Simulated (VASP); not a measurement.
## LaTl: single point with PBEsol

LaTl:

```
La Tl
1.0
     3.91750    0.00000    0.00000
     0.00000    3.91750    0.00000
     0.00000    0.00000    3.91750
La Tl
1 1
Cartesian
  0.0000 0.0000 0.0000
  1.9588 1.9588 1.9588
```

```json
{
  "Program": "VASP 6.6.1",
  "Task": "single point",
  "Functional": "PBEsol",
  "Potentials or basis": "VASP PAW PBE potentials, release 64 (La, Tl_d)",
  "Cutoff": "500 eV",
  "k mesh": "8 × 8 × 8",
  "Occupations": "fermi-dirac, width 0.05 eV",
  "Spin": "no spin polarisation",
  "Dipole correction": "no",
  "Further INCAR settings": "ALGO = Normal; EDIFF = 1e-06; NBANDS = 19"
}
```

```yaml
Pressure: -0.1 GPa
Band_gap_on_the_k_mesh: zero (bands 12 and 13 overlap by 2.62 eV)
```

Levels at points of the mesh, in eV from the Fermi level:
```tsv
k point	band 10	band 11	band 12	band 13	band 14	band 15
(0.00, 0.00, 0.00)	-8.06	-0.29	-0.29	1.50	1.50	1.50
(0.50, 0.00, 0.00)	-6.07	-3.16	-0.07	0.55	0.55	1.63
(0.50, 0.50, 0.00)	-6.35	-0.43	-0.43	0.24	1.55	1.76
(0.50, 0.50, 0.50)	-4.72	-2.49	-2.49	-2.49	1.83	1.83
```

Run time: 55 s on 1 thread of Intel Xeon 8481C, with other jobs on the host, peak memory 0.2 GiB.

Caveat: the PAW data sets were made with another functional, which shifts forces and pressure a little; spin-orbit coupling is left out, which moves the levels of the heavy elements.
